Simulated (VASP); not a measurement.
## CaCu2O3 with r2SCAN + rVV10: from relaxation to properties

Aim: relax CaCu2O3 with r2SCAN + rVV10, compute its properties on that cell and hold them against experiment. The steps: relaxing cell and atoms (r2SCAN + rVV10), second relaxation, density, ELF and potential (r2SCAN + rVV10), bands along the symmetry lines (r2SCAN + rVV10), density of states (r2SCAN + rVV10) and electric field gradients (r2SCAN + rVV10). The start is a computed cell from the Materials Project.

Program: VASP 6.6.1. Level of theory: r2SCAN with rVV10, no spin polarisation; plane waves and PAW (Ca_sv, Cu, O). Results are calculated unless marked as measured.

The experiments to compare with:

For CaCu2O3, orthorhombic buckled two-leg ladder (powder, near-stoichiometric, 10 K), “Magnetic properties of the S=1/2 quasi-one-dimensional antiferromagnet CaCu2O3” (2000, arxiv:cond-mat/0009158) gives, by neutron powder diffraction, Rietveld: lattice constant a (a, Pmmn setting) 9.9491 ± 0.0001 Å; lattice constant b (b, along the copper-oxide chains) 4.0775 ± 0.0001 Å; lattice constant c (c, ladder stacking direction) 3.4604 ± 0.0001 Å.

Most raw output is cut from this account.

### Step 1. The starting structure

Before any relaxation, the start is as follows. The structure is orthorhombic, space group Pmmn (No. 59). Conventional cell: a = 4.136 Å, b = 10.089 Å, c = 3.651 Å, α = 90.00°, β = 90.00°, γ = 90.00°. Nearest to Ca lie 6 O at 2.25 to 2.54 Å. Nearest to Cu lie 4 O at 1.87 to 2.07 Å. Nearest to O lie 2 Cu at 1.87 Å and 2 Ca at 2.25 Å. Nearest to O lie 3 Cu at 1.90 to 2.07 Å and 2 Ca at 2.41 to 2.54 Å. Farther neighbours and most contacts between anions are not listed.

As a file:

```xyz
12
Lattice="4.1363 0.0000 0.0000 0.0000 10.0891 0.0000 0.0000 0.0000 3.6513" Properties=species:S:1:pos:R:3 pbc="T T T"
Ca    0.0000    0.0000    1.4159
Ca    2.0681    5.0445    2.2354
Cu    0.0000    6.6961    0.4574
Cu    0.0000    3.3929    0.4574
Cu    2.0681    8.4374    3.1938
Cu    2.0681    1.6516    3.1938
O     2.0681    0.0000    2.3104
O     0.0000    5.0445    1.3408
O     0.0000    1.6659    3.3284
O     2.0681    6.7104    0.3229
O     2.0681    3.3786    0.3229
O     0.0000    8.4232    3.3284
```

### Step 2. Relaxing cell and atoms (r2SCAN + rVV10)

Properties are meant for the cell that this level of theory prefers, so cell and atoms are relaxed first (ISIF = 3) until forces and stress are small; EDIFFG sets the threshold. r2SCAN adds the kinetic-energy density, costs more than a GGA and is run with LASPH. LUSE_VDW switches on a nonlocal correlation term for dispersion.

INCAR reads:

```
SYSTEM = CaCu2O3
PREC = Accurate
ENCUT = 520
EDIFF = 1E-06
NELM = 100
ISMEAR = 0
SIGMA = 0.05
LREAL = .FALSE.
ALGO = Normal
METAGGA = R2SCAN
LUSE_VDW = .TRUE.
IVDW_NL = 2
BPARAM = 11.95
CPARAM = 0.0093
LASPH = .TRUE.
NBANDS = 62
LORBIT = 11
LWAVE = .FALSE.
LCHARG = .FALSE.
KPAR = 4
NCORE = 2
IBRION = 2
NSW = 60
ISIF = 3
EDIFFG = -0.01
```

POSCAR reads:

```
CaCu2O3
1.0
    4.1362830000      0.0000000000      0.0000000000
    0.0000000000     10.0890550000      0.0000000000
    0.0000000000      0.0000000000      3.6512700000
Ca Cu O
2 4 6
Direct
    0.0000000000      0.0000000000      0.3877780000
    0.5000000000      0.5000000000      0.6122220000
    0.0000000000      0.6637030000      0.1252790000
    0.0000000000      0.3362970000      0.1252790000
    0.5000000000      0.8362970000      0.8747210000
    0.5000000000      0.1637030000      0.8747210000
    0.5000000000      0.0000000000      0.6327730000
    0.0000000000      0.5000000000      0.3672270000
    0.0000000000      0.1651180000      0.9115780000
    0.5000000000      0.6651180000      0.0884220000
    0.5000000000      0.3348820000      0.0884220000
    0.0000000000      0.8348820000      0.9115780000
```

KPOINTS reads:

```
Automatic mesh
0
Gamma
5 2 5
0 0 0
```

PAW data sets: Ca_sv, Cu and O (PBE family, release 64).

The run is started by

```console
$ mpirun -np 8 vasp_std
```

Wall time 25 min (8 MPI ranks of Intel Xeon 6975P-C (Granite Rapids), shared host); peak memory 3.2 GiB; 3.3 h of CPU time.

This run has no spin polarisation, although Cu can carry a moment. The k-mesh is coarse for a metal. The PAW data sets were made with PBE, which is usual practice but a small mismatch for other functionals. Oxides and halides of Cu are often magnetic insulators, and a metal at this level, without U or exact exchange, may be an artefact. The run keeps the 8 symmetry operations of its start, so it cannot find a distortion of lower symmetry.

The steps of the relaxation (22 of 28):

```csv
step,energy less that of the first step (eV),largest force (eV/Å),pressure (GPa),volume (Å³)
1,0.0000,0.2046,-4.49,152.37
2,-0.0439,0.3103,3.01,144.65
4,-0.0855,0.1125,-0.05,146.97
5,-0.0961,0.2910,0.20,145.22
6,-0.1013,0.2671,0.24,144.99
7,-0.1114,0.2365,0.16,144.28
9,-0.1137,0.2089,0.23,143.70
10,-0.1196,0.1499,0.11,143.78
11,-0.1246,0.0505,0.13,144.02
13,-0.1267,0.0557,-0.01,144.09
14,-0.1285,0.0801,-0.35,144.45
15,-0.1296,0.0550,-0.09,144.30
16,-0.1300,0.0554,0.07,144.16
18,-0.1307,0.0345,-0.24,144.25
19,-0.1309,0.0280,-0.15,144.15
20,-0.1311,0.0287,-0.07,143.98
22,-0.1312,0.0308,-0.02,143.85
23,-0.1316,0.0234,0.02,143.71
24,-0.1319,0.0435,0.07,143.43
25,-0.1321,0.0153,0.05,143.43
27,-0.1322,0.0116,-0.02,143.42
28,-0.1323,0.0095,-0.06,143.40
```

| conventional cell, symmetrised | before | after | change |
| --- | --- | --- | --- |
| a (Å) | 4.136 | 4.054 | -2.0 % |
| b (Å) | 10.089 | 10.231 | +1.4 % |
| c (Å) | 3.651 | 3.458 | -5.3 % |
| volume (Å³/atom) | 12.70 | 11.95 | -5.9 % |

The atoms that moved most (Å, as changes of fractional coordinates times the final cell):

```csv
atom,dx,dy,dz,length
Ca1,0.000,0.000,-0.079,0.079
Ca2,0.000,0.000,0.079,0.079
O11,0.000,-0.032,0.062,0.070
O10,0.000,0.032,0.062,0.070
O12,0.000,-0.032,-0.062,0.070
O9,0.000,0.032,-0.062,0.070
O8,0.000,0.000,-0.042,0.042
O7,0.000,0.000,0.042,0.042
```

The relaxed structure:

```
Ca Cu O
1.0
     4.05378    0.00000    0.00000
     0.00000   10.23073    0.00000
     0.00000    0.00000    3.45766
Ca Cu O
2 4 6
Direct
  0.00000 0.00000 0.36499
  0.50000 0.50000 0.63501
  0.00000 0.66574 0.13248
  0.00000 0.33426 0.13248
  0.50000 0.83426 0.86752
  0.50000 0.16574 0.86752
  0.50000 0.00000 0.64495
  0.00000 0.50000 0.35505
  0.00000 0.16826 0.89367
  0.50000 0.66826 0.10633
  0.50000 0.33174 0.10633
  0.00000 0.83174 0.89367
```

This step gave:

- electrons: 100
- bands: 62
- irreducible k-points: 18
- symmetry operations: 8
- free energy (TOTEN): -108.8175 eV
- energy at zero smearing: -108.8144 eV
- Fermi energy: 4.272 eV
- pressure: -0.05668 GPa
- metallic: yes
- SCF cycles over all ionic steps: 242

It ends with a largest force of 0.009 eV/Å and a pressure of -0.06 GPa.

### Step 3. Second relaxation

A relaxation keeps the plane waves of the cell it began with, so it is repeated from the new cell, on a basis made for it. The mesh changes with the cell too.

INCAR is that of step 2.

POSCAR reads:

```
CaCu2O3
1.0
    4.0537761648      0.0000000000      0.0000000000
    0.0000000000     10.2307341413      0.0000000000
    0.0000000000      0.0000000000      3.4576592270
Ca Cu O
2 4 6
Direct
    0.0000000000      0.0000000000      0.3649935645
    0.5000000000      0.5000000000      0.6350064355
    0.0000000000      0.6657396220      0.1324772355
    0.0000000000      0.3342603780      0.1324772355
    0.5000000000      0.8342603780      0.8675227645
    0.5000000000      0.1657396220      0.8675227645
    0.5000000000      0.0000000000      0.6449507537
    0.0000000000      0.5000000000      0.3550492463
    0.0000000000      0.1682634275      0.8936728481
    0.5000000000      0.6682634275      0.1063271519
    0.5000000000      0.3317365725      0.1063271519
    0.0000000000      0.8317365725      0.8936728481
```

KPOINTS reads:

```
Automatic mesh
0
Gamma
5 2 6
0 0 0
```

The run is started by

```console
$ mpirun -np 8 vasp_std
```

Run time: 1.8 min. Hardware: 8 MPI ranks; peak memory 3 GiB.

Little changed from the start: no atom moved by 0.005 Å and no cell edge by 0.1 %.

Numbers from this step:

* irreducible k-points: 24
* free energy (TOTEN): -108.8057 eV
* energy at zero smearing: -108.8025 eV
* Fermi energy: 4.275 eV
* pressure: -0.05101 GPa
* SCF cycles over all ionic steps: 18

It ends with a largest force of 0.009 eV/Å and a pressure of -0.05 GPa. The volume moved by under 0.01 %: the run met its threshold at the first step.

### Step 4. Density, ELF and potential (r2SCAN + rVV10)

The relaxed cell gets a fresh self-consistent run, on a basis set for its own volume, to fix the density and to check the remaining stress.

Changes to INCAR since step 3:

```diff
@@ -18,8 +18,6 @@
 LWAVE = .FALSE.
-LCHARG = .FALSE.
-KPAR = 4
+LCHARG = .TRUE.
 NCORE = 2
-IBRION = 2
-NSW = 60
-ISIF = 3
-EDIFFG = -0.01
+ISIF = 2
+LELF = .TRUE.
+LVHAR = .TRUE.
```

POSCAR is that of step 3.

KPOINTS is that of step 3.

The run is started by

```console
$ mpirun -np 8 vasp_std
```

Elapsed: 85 s, on 8 MPI ranks; peak memory 1.6 GiB.

Numbers from this step:

* SCF cycles: 18
* bands: 64
* pressure: -0.04425 GPa

Valence electrons inside each PAW sphere by angular momentum. Sphere charges, by row:

```
atom  s (e)  p (e)  d (e)  tot (e)
 Ca1  2.034  5.878  0.281    8.193
 Ca2  2.034  5.878  0.281    8.193
 Cu3  0.405  0.419  9.142    9.966
 Cu4  0.405  0.419  9.142    9.966
 Cu5  0.405  0.419  9.142    9.966
 Cu6  0.405  0.419  9.142    9.966
  O7  1.562  3.494      0    5.056
  O8  1.562  3.494      0    5.056
  O9  1.571  3.424      0    4.996
 O10  1.571  3.424      0    4.996
 O11  1.571  3.424      0    4.996
 O12  1.571  3.424      0    4.996
```

Valence density in the bc plane at fractional x = 0.000, with atoms of Ca and Cu and O within 0.2 Å of it. It is the smooth field of the valence electrons, not physical close to the nuclei.

Ten even steps from '_' (0 e/Å³) to '@' (16 e/Å³), each cell a mean:
```
______..--==::________________________________--==::______
________::--..________________________________::--..______
__________________________________________________________
__________________________________________________________
::..______________________..::..______________________..::
--::______________________::==--..____________________..--
::..____________..====..__..::::____::==--______________::
________________::%%%%::____________==@@**..______________
________..::____..====..____________::++--____..::..______
```
Columns run along b (10.2 Å), rows up along c (3.5 Å). Atoms in or near the plane, at fractional coordinates: Ca at (0.00, 0.36), Cu at (0.67, 0.13), Cu at (0.33, 0.13), O at (0.50, 0.36), O at (0.17, 0.89), O at (0.83, 0.89).

Electrostatic potential energy in the bc plane at fractional x = 0.000, with atoms of Ca and Cu and O within 0.2 Å of it. With pseudopotentials it is smooth inside the atoms' cores, unlike the true potential.

Values in eV, 5 rows by 16 columns, each cell a mean:
```
  1  -2 -44 -33  -3 -11  -3   3   3   0 -10  -7 -18 -49 -13   2
 -6  -1  -5  -1   4   3   3   3   3   3   3   3   2  -6   0  -5
-27 -10   2   4   2  -1   1 -19 -29   0  -1   1   3   3  -5 -23
-28 -10   1   2 -17 -35 -18 -27 -37 -12 -34 -26   0   3  -5 -24
 -8  -2 -14 -10 -26 -46 -25   0   1 -14 -44 -37  -8 -18  -3  -6
```
Columns run along b (10.2 Å; values clipped at the 3rd and 97th percentile), rows up along c (3.5 Å). Atoms in or near the plane, at fractional coordinates: Ca at (0.00, 0.36), Cu at (0.67, 0.13), Cu at (0.33, 0.13), O at (0.50, 0.36), O at (0.17, 0.89), O at (0.83, 0.89).

ELF in the bc plane at fractional x = 0.000, with atoms of Ca and Cu and O within 0.2 Å of it. It is the smooth field of the valence electrons, not physical close to the nuclei.

Ten even steps from '0' (0.01) to '9' (0.85), each cell a mean:
```
02797596112211001222138759950
01698897212100000121149989840
10279985100012442000037999401
86215641000147986200002563147
78610000111269898411100000388
57720001221268568412211000486
78512311100159888300011231278
75148851000026884100012787236
10499994000112431100026999720
```
Columns run along b (10.2 Å), rows up along c (3.5 Å). Atoms in or near the plane, at fractional coordinates: Ca at (0.00, 0.36), Cu at (0.67, 0.13), Cu at (0.33, 0.13), O at (0.50, 0.36), O at (0.17, 0.89), O at (0.83, 0.89).

In this run the pressure is -0.04 GPa, small enough to go on.

### Step 5. Bands along the symmetry lines (r2SCAN + rVV10)

Levels along the symmetry lines show where the bands peak and cross; KPOINTS_OPT computes them in the converged potential.

Changes to INCAR since step 4:

```diff
@@ -15,9 +15,7 @@
 LASPH = .TRUE.
-NBANDS = 62
+NBANDS = 78
 LORBIT = 11
 LWAVE = .FALSE.
-LCHARG = .TRUE.
+LCHARG = .FALSE.
+KPAR = 4
 NCORE = 2
-ISIF = 2
-LELF = .TRUE.
-LVHAR = .TRUE.
```

POSCAR is that of step 4.

KPOINTS is that of step 4.

KPOINTS_OPT reads:

```
Line mode
12
Line-mode
Reciprocal
  0.00000000   0.00000000   0.00000000 GAMMA
  0.00000000   0.00000000   0.50000000 X

  0.00000000   0.00000000   0.50000000 X
  0.50000000   0.00000000   0.50000000 S

  0.50000000   0.00000000   0.50000000 S
  0.50000000   0.00000000   0.00000000 Y

  0.50000000   0.00000000   0.00000000 Y
  0.00000000   0.00000000   0.00000000 GAMMA

  0.00000000   0.00000000   0.00000000 GAMMA
  0.00000000   0.50000000   0.00000000 Z

  0.00000000   0.50000000   0.00000000 Z
  0.00000000   0.50000000   0.50000000 U

  0.00000000   0.50000000   0.50000000 U
  0.50000000   0.50000000   0.50000000 R

  0.50000000   0.50000000   0.50000000 R
  0.50000000   0.50000000   0.00000000 T

  0.50000000   0.50000000   0.00000000 T
  0.00000000   0.50000000   0.00000000 Z

  0.50000000   0.00000000   0.00000000 Y
  0.50000000   0.50000000   0.00000000 T

  0.00000000   0.50000000   0.50000000 U
  0.00000000   0.00000000   0.50000000 X

  0.50000000   0.00000000   0.50000000 S
  0.50000000   0.50000000   0.50000000 R
```

The run is started by

```console
$ mpirun -np 8 vasp_std
```

Run time: 5.2 min. Hardware: 8 MPI ranks; peak memory 3.1 GiB; 41 min of CPU time.

Numbers from this step:

```yaml
scf_cycles: 16
bands: 78
pressure: 0.03920 GPa
```

Electronic bands along the path, in eV, zero at the Fermi level; # counts the bands kept:

```
          point    #33    #34    #35    #36    #37    #38   #39   #40
              Γ  -1.59  -1.39  -1.26  -1.02  -0.96  -0.96  2.43  3.74
0.45 of the way  -1.61  -1.36  -1.24  -1.12  -0.99  -0.89  3.38  4.66
              X  -1.54  -1.40  -1.33  -1.26  -0.70  -0.62  5.01  5.45
0.45 of the way  -1.48  -1.43  -0.30  -0.26   0.02   0.37  4.32  4.61
              S  -1.27  -1.27   0.58   0.58   0.92   0.92  4.01  4.01
0.55 of the way  -1.27  -1.27   0.55   0.55   1.11   1.11  4.73  4.73
              Y  -1.14  -1.14   0.51   0.51   1.17   1.17  4.47  4.47
0.55 of the way  -1.56  -1.21  -0.26  -0.07  -0.05   0.24  3.19  3.96
              Γ  -1.59  -1.39  -1.26  -1.02  -0.96  -0.96  2.43  3.74
0.45 of the way  -1.57  -1.42  -1.24  -1.05  -0.98  -0.98  2.60  3.61
              Z  -1.49  -1.49  -1.15  -1.15  -1.01  -1.01  3.11  3.11
0.45 of the way  -1.49  -1.49  -1.19  -1.19  -0.97  -0.97  3.81  3.81
              U  -1.47  -1.47  -1.30  -1.30  -0.65  -0.65  5.19  5.19
0.55 of the way  -1.38  -1.38  -0.07  -0.07   0.48   0.48  4.32  4.32
              R  -1.23  -1.23   0.57   0.57   0.97   0.97  4.00  4.00
0.45 of the way  -1.22  -1.22   0.55   0.55   1.05   1.05  4.74  4.74
              T  -1.19  -1.19   0.59   0.59   1.11   1.11  4.63  4.63
0.45 of the way  -1.36  -1.36   0.02   0.02   0.43   0.43  3.86  3.86
              Z  -1.49  -1.49  -1.15  -1.15  -1.01  -1.01  3.11  3.11
      jump to Y  -1.14  -1.14   0.51   0.51   1.17   1.17  4.47  4.47
0.45 of the way  -1.14  -1.14   0.54   0.54   1.15   1.15  4.53  4.53
              T  -1.19  -1.19   0.59   0.59   1.11   1.11  4.63  4.63
      jump to U  -1.47  -1.47  -1.30  -1.30  -0.65  -0.65  5.19  5.19
0.45 of the way  -1.53  -1.38  -1.35  -1.27  -0.68  -0.63  5.06  5.39
              X  -1.54  -1.40  -1.33  -1.26  -0.70  -0.62  5.01  5.45
      jump to S  -1.27  -1.27   0.58   0.58   0.92   0.92  4.01  4.01
```

Of the projections kept (Ca, Cu, O), the largest for each band there; the rest of the weight can lie on other orbitals:

```
point      #33      #34      #35      #36      #37      #38      #39      #40
    Γ  Cu 0.67  Cu 0.49  Cu 0.80  Cu 0.89  Cu 0.69  Cu 0.65  Cu 0.60  Cu 0.47
    X  Cu 0.66  Cu 0.86  Cu 0.50  Cu 0.87  Cu 0.81  Cu 0.77   O 0.56  Cu 0.58
    S  Cu 0.68  Cu 0.68  Cu 0.61  Cu 0.61  Cu 0.59  Cu 0.59  Ca 0.36  Ca 0.36
    Y  Cu 0.59  Cu 0.59  Cu 0.60  Cu 0.60  Cu 0.57  Cu 0.57  Ca 0.62  Ca 0.62
    Γ  Cu 0.67  Cu 0.49  Cu 0.80  Cu 0.89  Cu 0.69  Cu 0.65  Cu 0.60  Cu 0.47
    Z  Cu 0.57  Cu 0.57  Cu 0.83  Cu 0.83  Cu 0.71  Cu 0.71  Cu 0.53  Cu 0.53
```

There is no gap at this level.

Of the bands kept, 4 cross the Fermi level on this path.

### Step 6. Density of states (r2SCAN + rVV10)

A density of states needs more k-points than a total energy; ISMEAR = -5 takes tetrahedra, and LORBIT projects the states on the PAW spheres. The mesh is finer than in the run before.

Changes to INCAR since step 5:

```diff
@@ -5,3 +5,3 @@
 NELM = 100
-ISMEAR = 0
+ISMEAR = -5
 SIGMA = 0.05
@@ -19,3 +19,3 @@
 LCHARG = .FALSE.
-KPAR = 4
-NCORE = 2
+KPAR = 8
+NEDOS = 2001
```

POSCAR is that of step 5.

KPOINTS reads:

```
Automatic mesh
0
Gamma
7 3 8
0 0 0
```

The run is started by

```console
$ mpirun -np 8 vasp_std
```

It took 4.2 min on 8 MPI ranks; peak memory 6.2 GiB.

With tetrahedra the forces and stress of a metal are not exact derivatives of the energy.

This step gave:

```yaml
scf_cycles: 17
irreducible_k_points: 40
free_energy_toten: -108.8537 eV
fermi_energy: 4.308 eV
pressure: -0.1456 GPa
dos_at_the_fermi_level: 3.392 states/eV/cell
```

[end of part 1 of 2]

[Lines on the potential files, build, host, timing and source positions are cut from VASP's logs without a mark.]

[Logs are printed without paths, hosts, clocks, repeated set-up lines and the standing remarks that a program may print on its own settings, such as how far it seeks lower states.]

[Hosts, paths, dates, database ids (printed as entryN), source tags and the programs' standing remarks are cut or masked in the printed files.]

[A measured line is paired with the nearest computed mode of its activity, which favours agreement.]

[In band tables of VASP the shares of atoms and orbitals are scaled to a sum of 1 inside the atoms' spheres.]
